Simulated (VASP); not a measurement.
# HfTe3 under strain, part 3 of 4

Aim: follow the pressure of HfTe3 through compression, expansion and shear. All runs use PBEsol. Left out of this account: 1 further run (fields: a reference on another mesh). The start is a computed cell from the Materials Project.

VASP 6.6.1; PBEsol; plane waves and PAW (Hf_pv, Te).

Still holding for the runs below: The k-mesh is coarse for a metal. Spin-orbit coupling is off here; with elements this heavy it splits and shifts levels by tenths of an eV or more.

So far, pressure (GPa): step 2 (bands, cell as listed) -2.31; step 3 (cell volume +4.0 %) -4.41; step 4 (cell volume +8.0 %) -6.10.

## 5. Bands, sheared, principal strains -2.4, -0.4, +2.8 %

The cell is sheared at fixed volume, which lowers its symmetry.

The input, INCAR:

```
SYSTEM = HfTe3
PREC = Accurate
ENCUT = 400
EDIFF = 1E-06
NELM = 100
ISMEAR = -1
SIGMA = 0.05
LREAL = .FALSE.
ALGO = Normal
GGA = PS
NBANDS = 48
LASPH = .TRUE.
LORBIT = 11
LWAVE = .FALSE.
LCHARG = .FALSE.
KPAR = 8
```

The input, POSCAR:

```
HfTe3
1.0
    5.9995020000     -0.1060280000      0.0215820000
   -0.0710420000      4.0315550000      0.0290480000
   -1.3942360000      0.1005490000     10.1101420000
Hf Te
2 6
Direct
    0.2872549200      0.7500000000      0.1590253700
    0.7127450800      0.2500000000      0.8409746300
    0.4386488800      0.7500000000      0.6799736000
    0.5613511200      0.2500000000      0.3200264000
    0.7626237900      0.7500000000      0.0495296300
    0.2373762100      0.2500000000      0.9504703700
    0.9023559000      0.7500000000      0.6733292700
    0.0976441000      0.2500000000      0.3266707300
```

The input, KPOINTS:

```
Automatic mesh
0
Gamma
5 8 3
0 0 0
```

The input, KPOINTS_OPT:

```
Line mode
12
Line-mode
Reciprocal
  0.00000000   0.00000000   0.50000000 X
  0.00000000   0.00000000   0.00000000 GAMMA

  0.00000000   0.00000000   0.00000000 GAMMA
  0.00000000   0.50000000   0.00000000 Y

  0.00000000   0.50000000   0.50000000 L
  0.00000000   0.00000000   0.00000000 GAMMA

  0.00000000   0.00000000   0.00000000 GAMMA
 -0.50000000   0.00000000   0.00000000 Z

 -0.50000000   0.00000000   0.50000000 N
  0.00000000   0.00000000   0.00000000 GAMMA

  0.00000000   0.00000000   0.00000000 GAMMA
 -0.50000000   0.50000000   0.00000000 M

 -0.50000000   0.50000000   0.50000000 R
  0.00000000   0.00000000   0.00000000 GAMMA
```

PAW data sets: Hf_pv and Te (PBE family, release 64).

Command:

```sh
$ mpirun -np 8 vasp_std
```

The log of the run:

```text
[... set-up lines as in an earlier step ...]
 entering main loop
       N       E                     dE             d eps       ncg     rms          rms(c)
DAV:   1     0.227702442118E+03    0.22770E+03   -0.20326E+04  6256   0.802E+02
DAV:   2    -0.304443526061E+02   -0.25815E+03   -0.24565E+03  7240   0.190E+02
DAV:   3    -0.483303397264E+02   -0.17886E+02   -0.17662E+02  7344   0.426E+01
DAV:   4    -0.487287597904E+02   -0.39842E+00   -0.39806E+00  7576   0.731E+00
DAV:   5    -0.487388436664E+02   -0.10084E-01   -0.10084E-01  7616   0.108E+00    0.543E+01
DAV:   6    -0.471639386112E+02    0.15749E+01   -0.22636E+00  6632   0.533E+00    0.368E+01
DAV:   7    -0.470585901771E+02    0.10535E+00   -0.14562E+00  6984   0.453E+00    0.482E+00
DAV:   8    -0.469672466493E+02    0.91344E-01   -0.34203E-01  6664   0.217E+00    0.211E+00
DAV:   9    -0.469630817439E+02    0.41649E-02   -0.32956E-02  6920   0.572E-01    0.139E+00
DAV:  10    -0.469617300333E+02    0.13517E-02   -0.79654E-03  6864   0.339E-01    0.794E-01
DAV:  11    -0.469616925219E+02    0.37511E-04   -0.13141E-03  6848   0.117E-01    0.163E-01
DAV:  12    -0.469616810398E+02    0.11482E-04   -0.68661E-05  7152   0.283E-02    0.789E-02
DAV:  13    -0.469616755448E+02    0.54949E-05   -0.12930E-05  7152   0.111E-02    0.307E-02
DAV:  14    -0.469616750736E+02    0.47128E-06   -0.70713E-06  6952   0.874E-03
   1 F= -.46961675E+02 E0= -.46952516E+02  d E =-.183178E-01
 Start KPOINTS_OPT (optional k-point list driver)
k-point batch [1-61\84]
       N       E                     dE             ncg
DAV:   1     0.127263947961E+03   -0.26197E+05     6296
DAV:   2    -0.156869461497E+05   -0.15814E+05     7240
DAV:   3    -0.168212048100E+05   -0.11343E+04     7352
DAV:   4    -0.168473606621E+05   -0.26156E+02     7280
DAV:   5    -0.168481287691E+05   -0.76811E+00     7848
DAV:   6    -0.168481474927E+05   -0.18724E-01     7592
DAV:   7    -0.168481478936E+05   -0.40090E-03     7984
DAV:   8    -0.168481479104E+05   -0.16766E-04     5824
DAV:   9    -0.168481479112E+05   -0.88369E-06     4424
k-point batch [62-84\84]
       N       E                     dE             ncg
DAV:   1     0.182666149161E+05   -0.18889E+05     2384
DAV:   2     0.123434872170E+05   -0.59231E+04     2768
DAV:   3     0.119229477481E+05   -0.42054E+03     2768
DAV:   4     0.119134318358E+05   -0.95159E+01     2736
DAV:   5     0.119131321591E+05   -0.29968E+00     2968
DAV:   6     0.119131225974E+05   -0.95617E-02     2888
DAV:   7     0.119131222586E+05   -0.33883E-03     3000
DAV:   8     0.119131222385E+05   -0.20083E-04     2296
DAV:   9     0.119131222373E+05   -0.11888E-05     1816
DAV:  10     0.119131222373E+05   -0.93538E-07     1648
```

It took 84 s on 8 MPI ranks of Intel Xeon 6975P-C (Granite Rapids), shared host; peak memory 5.9 GiB.

From OUTCAR (step 5):

```text
   k-points           NKPTS =     61   k-points in BZ     NKDIM =     61   number of bands    NBANDS=     48

   ENCUT  =  400.0 eV  29.40 Ry    5.42 a.u.   9.79  6.58 16.64*2*pi/ulx,y,z

   NELECT =      56.0000    total number of electrons

 E-fermi :   5.5835

 k-point     1 :       0.0000    0.0000    0.0000
  band No.  band energies     occupation
    ...
     23       4.6808      2.00000
     24       4.8962      2.00000
     25       4.9161      2.00000
     26       4.9925      1.99999
     27       5.5168      1.58351
     28       5.8545      0.00882
     29       6.0548      0.00016
     30       6.4548      0.00000
     31       7.4577      0.00000
     32       7.6852      0.00000
    ...

  Total       -4.5532781     -5.1277621     -1.4042472      1.0919441     -1.1941081     -0.3378029
  in kB      -29.8286282    -33.5920861     -9.1992555      7.1533505     -7.8226297     -2.2129544
  external PRESSURE =     -24.2066566 kB  Pullay stress =       0.0000000 kB

 POSITION                                       TOTAL-FORCE (eV/Angst)
 -----------------------------------------------------------------------------------
      1.44839      3.00920      1.63575         0.049055      0.000599      0.234111
      3.08584      1.01688      8.52502        -0.049055     -0.000599     -0.234111
      1.63035      3.04553      6.90588        -0.025680      0.031132      0.100660
      2.90387      0.98055      3.25489         0.025680     -0.031132     -0.100660
      4.45303      2.94779      0.53900        -0.000958     -0.092537      0.204087
      0.08120      1.07829      9.62178         0.000958      0.092537     -0.204087
      4.42162      2.99569      6.84872         0.099780      0.121503      0.069862
      0.11260      1.03038      3.31206        -0.099780     -0.121503     -0.069862
 -----------------------------------------------------------------------------------
    total drift:                                0.000000      0.000000      0.000000

  FREE ENERGIE OF THE ION-ELECTRON SYSTEM (eV)
  ---------------------------------------------------
  free  energy   TOTEN  =       -46.9616750736 eV

  energy  without entropy=      -46.9433572818  energy(sigma->0) =      -46.95251618

[... 1 part as in an earlier step ...]

[... 14 further parts left out ...]
```

The path and its labels are those of the sheared lattice, so a letter need not mean the same point as in the unstrained cell.

This step gave:

```yaml
irreducible_k_points: 61
symmetry_operations: 2
free_energy_toten: -46.96 eV
energy_at_zero_smearing: -46.95 eV
fermi_energy: 5.583 eV
pressure: -2.421 GPa
```

The electronic bands at the labelled points (eV, zero at the Fermi level; # counts the bands kept):

```tsv
point	#13	#14	#15	#16	#17	#18	#19	#20
X	-0.71	-0.60	-0.14	0.09	0.22	0.97	2.10	2.10
0.45 of the way	-0.70	-0.60	-0.11	0.17	0.26	0.96	2.02	2.11
Γ	-0.67	-0.59	-0.07	0.27	0.47	0.87	1.87	2.10
0.45 of the way	-1.29	-0.97	-0.90	-0.68	1.34	1.57	2.13	2.25
Y	-1.99	-1.91	-1.22	-1.06	1.86	1.91	2.09	2.10
jump to L	-1.98	-1.94	-1.15	-1.14	1.84	1.90	2.18	2.19
0.45 of the way	-1.32	-1.11	-1.02	-0.91	1.49	1.79	2.05	2.25
Γ	-0.67	-0.59	-0.07	0.27	0.47	0.87	1.87	2.10
0.45 of the way	-0.57	-0.45	-0.36	-0.02	0.47	0.96	1.44	1.57
Z	-1.22	-1.11	-0.41	-0.34	0.04	0.14	0.86	0.89
jump to N	-1.48	-1.23	-0.48	-0.46	-0.16	-0.13	0.85	0.88
0.45 of the way	-0.81	-0.62	-0.54	-0.12	0.42	0.96	1.12	1.25
Γ	-0.67	-0.59	-0.07	0.27	0.47	0.87	1.87	2.10
0.45 of the way	-1.27	-1.18	-0.79	-0.58	1.48	1.56	1.62	2.02
M	-1.71	-1.57	-1.51	-1.46	-0.33	-0.18	1.81	1.97
jump to R	-1.78	-1.46	-1.37	-1.22	-0.28	-0.21	1.94	2.08
0.45 of the way	-1.35	-1.11	-0.99	-0.76	1.28	1.61	1.69	1.82
Γ	-0.67	-0.59	-0.07	0.27	0.47	0.87	1.87	2.10
```

Of the projections kept (Hf, Te), the largest for each band there; the rest of the weight can lie on other orbitals:

```tsv
point	#13	#14	#15	#16	#17	#18	#19	#20
X	Te 0.55	Te 0.58	Te 0.76	Hf 0.79	Te 0.66	Hf 0.77	Hf 0.82	Hf 0.66
Γ	Te 0.62	Te 0.56	Te 0.76	Te 0.71	Te 0.52	Hf 0.85	Hf 0.78	Hf 0.66
Y	Te 0.75	Te 0.76	Te 0.70	Te 0.69	Hf 0.82	Hf 0.82	Hf 0.90	Hf 0.91
L	Te 0.69	Te 0.69	Te 0.71	Te 0.69	Hf 0.84	Hf 0.84	Hf 0.92	Hf 0.93
Γ	Te 0.62	Te 0.56	Te 0.76	Te 0.71	Te 0.52	Hf 0.85	Hf 0.78	Hf 0.66
Z	Te 0.82	Te 0.80	Te 0.80	Te 0.77	Te 0.89	Te 0.88	Hf 0.84	Hf 0.80
```

Force by atom:

```tsv
atom	x (eV/Å)	y (eV/Å)	z (eV/Å)	size
Hf1	0.049	0.001	0.234	0.239
Hf2	-0.049	-0.001	-0.234	0.239
Te3	-0.026	0.031	0.101	0.108
Te4	0.026	-0.031	-0.101	0.108
Te5	-0.001	-0.093	0.204	0.224
Te6	0.001	0.093	-0.204	0.224
Te7	0.100	0.122	0.070	0.172
Te8	-0.100	-0.122	-0.070	0.172
```

 The pressure is -2.42 GPa, and the symmetry operations fall from 4 to 2.

## 6. Bands, volume times 0.96

The cell is compressed evenly, with fractional positions held.

INCAR is that of step 5.

Edit POSCAR of step 5 so:

```diff
@@ -2,5 +2,5 @@
 1.0
-    5.9995020000     -0.1060280000      0.0215820000
-   -0.0710420000      4.0315550000      0.0290480000
-   -1.3942360000      0.1005490000     10.1101420000
+    5.8663815233      0.0000000000      0.0000000000
+    0.0000000000      3.9306563408      0.0000000000
+   -1.3999267004      0.0000000000     10.1820994911
 Hf Te
```

KPOINTS is that of step 5.

The input, KPOINTS_OPT:

```
Line mode
12
Line-mode
Reciprocal
  0.00000000   0.00000000   0.00000000 GAMMA
  0.00000000   0.00000000   0.50000000 Y

  0.00000000   0.00000000   0.50000000 Y
 -0.46984471   0.00000000   0.61212161 H

 -0.46984471   0.00000000   0.61212161 H
 -0.50000000   0.00000000   0.50000000 C

 -0.50000000   0.00000000   0.50000000 C
 -0.50000000   0.50000000   0.50000000 E

 -0.50000000   0.50000000   0.50000000 E
 -0.53015529   0.50000000   0.38787839 M1

 -0.53015529   0.50000000   0.38787839 M1
 -0.50000000   0.50000000   0.00000000 A

 -0.50000000   0.50000000   0.00000000 A
 -0.50000000   0.00000000   0.00000000 X

 -0.50000000   0.00000000   0.00000000 X
 -0.53015529   0.00000000   0.38787839 H1

 -0.46984471   0.50000000   0.61212161 M
  0.00000000   0.50000000   0.50000000 D

  0.00000000   0.50000000   0.50000000 D
  0.00000000   0.50000000   0.00000000 Z

  0.00000000   0.00000000   0.50000000 Y
  0.00000000   0.50000000   0.50000000 D
```

Command:

```sh
$ mpirun -np 8 vasp_std
```

The log of the run:

```text
[... set-up lines as in an earlier step ...]
 entering main loop
       N       E                     dE             d eps       ncg     rms          rms(c)
DAV:   1     0.230959772991E+03    0.23096E+03   -0.20452E+04  4064   0.807E+02
DAV:   2    -0.305509982946E+02   -0.26151E+03   -0.24889E+03  4744   0.192E+02
DAV:   3    -0.482602416646E+02   -0.17709E+02   -0.17485E+02  4776   0.426E+01
DAV:   4    -0.486504969905E+02   -0.39026E+00   -0.38987E+00  5032   0.727E+00
DAV:   5    -0.486596927087E+02   -0.91957E-02   -0.91955E-02  5032   0.102E+00    0.585E+01
DAV:   6    -0.472955704217E+02    0.13641E+01   -0.19714E+00  4328   0.497E+00    0.384E+01
DAV:   7    -0.471756277692E+02    0.11994E+00   -0.12889E+00  4536   0.434E+00    0.403E+00
DAV:   8    -0.471015826539E+02    0.74045E-01   -0.30459E-01  4312   0.203E+00    0.216E+00
DAV:   9    -0.470974376542E+02    0.41450E-02   -0.27820E-02  4696   0.521E-01    0.145E+00
DAV:  10    -0.470960121485E+02    0.14255E-02   -0.83575E-03  4320   0.332E-01    0.870E-01
DAV:  11    -0.470959468418E+02    0.65307E-04   -0.10571E-03  4424   0.107E-01    0.121E-01
DAV:  12    -0.470959386217E+02    0.82201E-05   -0.49485E-05  4720   0.253E-02    0.542E-02
DAV:  13    -0.470959374338E+02    0.11879E-05   -0.13688E-05  4656   0.106E-02    0.310E-02
DAV:  14    -0.470959371387E+02    0.29506E-06   -0.31271E-06  4272   0.642E-03
   1 F= -.47095937E+02 E0= -.47086432E+02  d E =-.190094E-01
 Start KPOINTS_OPT (optional k-point list driver)
k-point batch [1-40\132]
       N       E                     dE             ncg
DAV:   1     0.137362014493E+04   -0.17376E+05     4048
DAV:   2    -0.918816249103E+04   -0.10562E+05     4760
DAV:   3    -0.992207026668E+04   -0.73391E+03     4784
DAV:   4    -0.993917467160E+04   -0.17104E+02     4872
DAV:   5    -0.993961643497E+04   -0.44176E+00     5064
DAV:   6    -0.993962742721E+04   -0.10992E-01     5096
DAV:   7    -0.993962772907E+04   -0.30186E-03     5176
DAV:   8    -0.993962774408E+04   -0.15011E-04     3928
DAV:   9    -0.993962774457E+04   -0.48429E-06     3000
[...]
k-point batch [121-132\132]
       N       E                     dE             ncg
DAV:   1     0.379298945597E+05   -0.86833E+04     1232
DAV:   2     0.348086274739E+05   -0.31213E+04     1408
DAV:   3     0.345884550607E+05   -0.22017E+03     1448
DAV:   4     0.345835407535E+05   -0.49143E+01     1440
DAV:   5     0.345834142208E+05   -0.12653E+00     1568
DAV:   6     0.345834105318E+05   -0.36890E-02     1520
DAV:   7     0.345834104558E+05   -0.76011E-04     1576
DAV:   8     0.345834104521E+05   -0.36500E-05     1184
DAV:   9     0.345834104519E+05   -0.20771E-06      920
```

The job ended after 82 s (8 MPI ranks; peak memory 4.5 GiB).

Parts of OUTCAR (step 6):

```text
   ENCUT  =  400.0 eV  29.40 Ry    5.42 a.u.   9.57  6.41 16.76*2*pi/ulx,y,z

   NELECT =      56.0000    total number of electrons

 E-fermi :   6.1176

 k-point     1 :       0.0000    0.0000    0.0000
  band No.  band energies     occupation
    ...
     23       5.0966      2.00000
     24       5.2421      2.00000
     25       5.4599      2.00000
     26       5.5616      1.99997
     27       6.1247      0.92968
     28       6.3100      0.04175
     29       6.3877      0.00898
     30       6.7836      0.00000
     31       8.0955      0.00000
     32       8.3638      0.00000
    ...

  Total        1.5414337     -0.7742016      0.5508641      0.0000000      0.0000000      0.0647670
  in kB       10.5187157     -5.2831379      3.7590870      0.0000000      0.0000000      0.4419687
  external PRESSURE =       2.9982216 kB  Pullay stress =       0.0000000 kB

 POSITION                                       TOTAL-FORCE (eV/Angst)
 -----------------------------------------------------------------------------------
      1.46252      2.94799      1.61921        -0.016704      0.000000      0.129565
      3.00393      0.98266      8.56289         0.016704     -0.000000     -0.129565
      1.62137      2.94799      6.92356        -0.598982     -0.000000     -0.093409
      2.84509      0.98266      3.25854         0.598982     -0.000000      0.093409
      4.40450      2.94799      0.50432        -0.012595     -0.000000      0.347300
      0.06195      0.98266      9.67778         0.012595      0.000000     -0.347300
      4.35095      2.94799      6.85591         0.570564     -0.000000     -0.076049
      0.11550      0.98266      3.32619        -0.570564     -0.000000      0.076049
 -----------------------------------------------------------------------------------
    total drift:                                0.000000     -0.000000      0.000000

  FREE ENERGIE OF THE ION-ELECTRON SYSTEM (eV)
  ---------------------------------------------------
  free  energy   TOTEN  =       -47.0959371387 eV

  energy  without entropy=      -47.0769277759  energy(sigma->0) =      -47.08643246

[... 5 parts as in an earlier step ...]

[... 11 further parts left out ...]
```

This step gave:

- irreducible k-points: 40
- symmetry operations: 4
- free energy (TOTEN): -47.10 eV
- energy at zero smearing: -47.09 eV
- Fermi energy: 6.118 eV
- pressure: 0.2998 GPa

Electronic bands along the path, in eV, zero at the Fermi level; # counts the bands kept:

```tsv
point	#15	#16	#17	#18	#19	#20	#21	#22
Γ	0.01	0.19	0.27	0.67	1.98	2.25	2.40	2.88
0.45 of the way	-0.02	0.03	0.15	0.82	2.08	2.28	2.38	2.84
Y	-0.13	0.00	0.09	0.87	2.19	2.28	2.38	2.80
0.55 of the way	-0.51	-0.10	0.17	0.97	1.26	1.41	2.25	2.28
H	-0.41	-0.40	-0.25	-0.18	0.67	0.83	1.65	1.75
0.45 of the way	-0.42	-0.41	-0.28	-0.23	0.70	0.81	1.65	1.76
C	-0.43	-0.42	-0.29	-0.25	0.71	0.79	1.66	1.76
0.45 of the way	-1.09	-1.05	-0.29	-0.26	1.71	1.78	1.85	1.92
E	-1.48	-1.48	-0.27	-0.27	1.98	1.98	2.29	2.29
0.45 of the way	-1.48	-1.48	-0.26	-0.26	1.97	1.97	2.29	2.29
M1	-1.49	-1.49	-0.21	-0.21	1.94	1.94	2.30	2.30
0.45 of the way	-1.56	-1.56	-0.26	-0.26	1.88	1.88	2.25	2.25
A	-1.66	-1.66	-0.29	-0.29	1.87	1.87	2.19	2.19
0.55 of the way	-1.08	-1.02	-0.30	-0.12	1.57	1.67	1.96	1.96
X	-0.37	-0.29	-0.07	0.01	0.70	0.78	1.54	1.71
0.45 of the way	-0.39	-0.32	-0.16	-0.02	0.69	0.81	1.57	1.73
H1	-0.41	-0.40	-0.25	-0.18	0.67	0.83	1.65	1.75
jump to M	-1.49	-1.49	-0.21	-0.21	1.94	1.94	2.30	2.30
0.45 of the way	-1.65	-1.65	1.67	1.67	1.86	1.86	2.37	2.37
D	-1.30	-1.30	1.82	1.82	2.30	2.30	2.73	2.73
0.55 of the way	-1.30	-1.30	1.80	1.80	2.27	2.27	2.71	2.71
Z	-1.30	-1.30	1.78	1.78	2.24	2.24	2.70	2.70
jump to Y	-0.13	0.00	0.09	0.87	2.19	2.28	2.38	2.80
0.45 of the way	-1.10	-0.83	1.08	1.92	2.12	2.24	2.46	2.66
D	-1.30	-1.30	1.82	1.82	2.30	2.30	2.73	2.73
```

Of the projections kept (Hf, Te), the largest for each band there; the rest of the weight can lie on other orbitals:

```tsv
point	#15	#16	#17	#18	#19	#20	#21	#22
Γ	Te 0.61	Te 0.83	Hf 0.53	Hf 0.84	Hf 0.76	Hf 0.67	Hf 0.84	Hf 0.67
Y	Hf 0.79	Te 0.55	Te 0.80	Hf 0.76	Hf 0.81	Hf 0.62	Hf 0.88	Hf 0.66
H	Te 0.80	Te 0.78	Te 0.88	Te 0.84	Hf 0.78	Hf 0.78	Hf 0.76	Hf 0.75
C	Te 0.81	Te 0.77	Te 0.86	Te 0.86	Hf 0.80	Hf 0.77	Hf 0.75	Hf 0.76
E	Te 0.85	Te 0.85	Te 0.86	Te 0.86	Hf 0.82	Hf 0.82	Hf 0.91	Hf 0.91
M1	Te 0.81	Te 0.81	Te 0.87	Te 0.87	Hf 0.81	Hf 0.81	Hf 0.91	Hf 0.91
```

Force by atom:

```tsv
atom	x (eV/Å)	y (eV/Å)	z (eV/Å)	size
Hf1	-0.017	0.000	0.130	0.131
Hf2	0.017	0.000	-0.130	0.131
Te3	-0.599	0.000	-0.093	0.606
Te4	0.599	0.000	0.093	0.606
Te5	-0.013	0.000	0.347	0.348
Te6	0.013	0.000	-0.347	0.348
Te7	0.571	0.000	-0.076	0.576
Te8	-0.571	0.000	0.076	0.576
```

 The pressure is 0.30 GPa.

For the pressure, step 2 gave -2.31 GPa; this run, with cell volume -4.0 %, gives 0.300 GPa.

(Part 3 of 4 ends here.)

[Lines on the potential files, build, host, timing and source positions are cut from VASP's logs without a mark.]

[Logs are printed without paths, hosts, clocks, repeated set-up lines and the standing remarks that a program may print on its own settings, such as how far it seeks lower states.]

[Hosts, paths, dates, database ids (printed as entryN), source tags and the programs' standing remarks are cut or masked in the printed files.]

[A measured line is paired with the nearest computed mode of its activity, which favours agreement.]

[In band tables of VASP the shares of atoms and orbitals are scaled to a sum of 1 inside the atoms' spheres.]
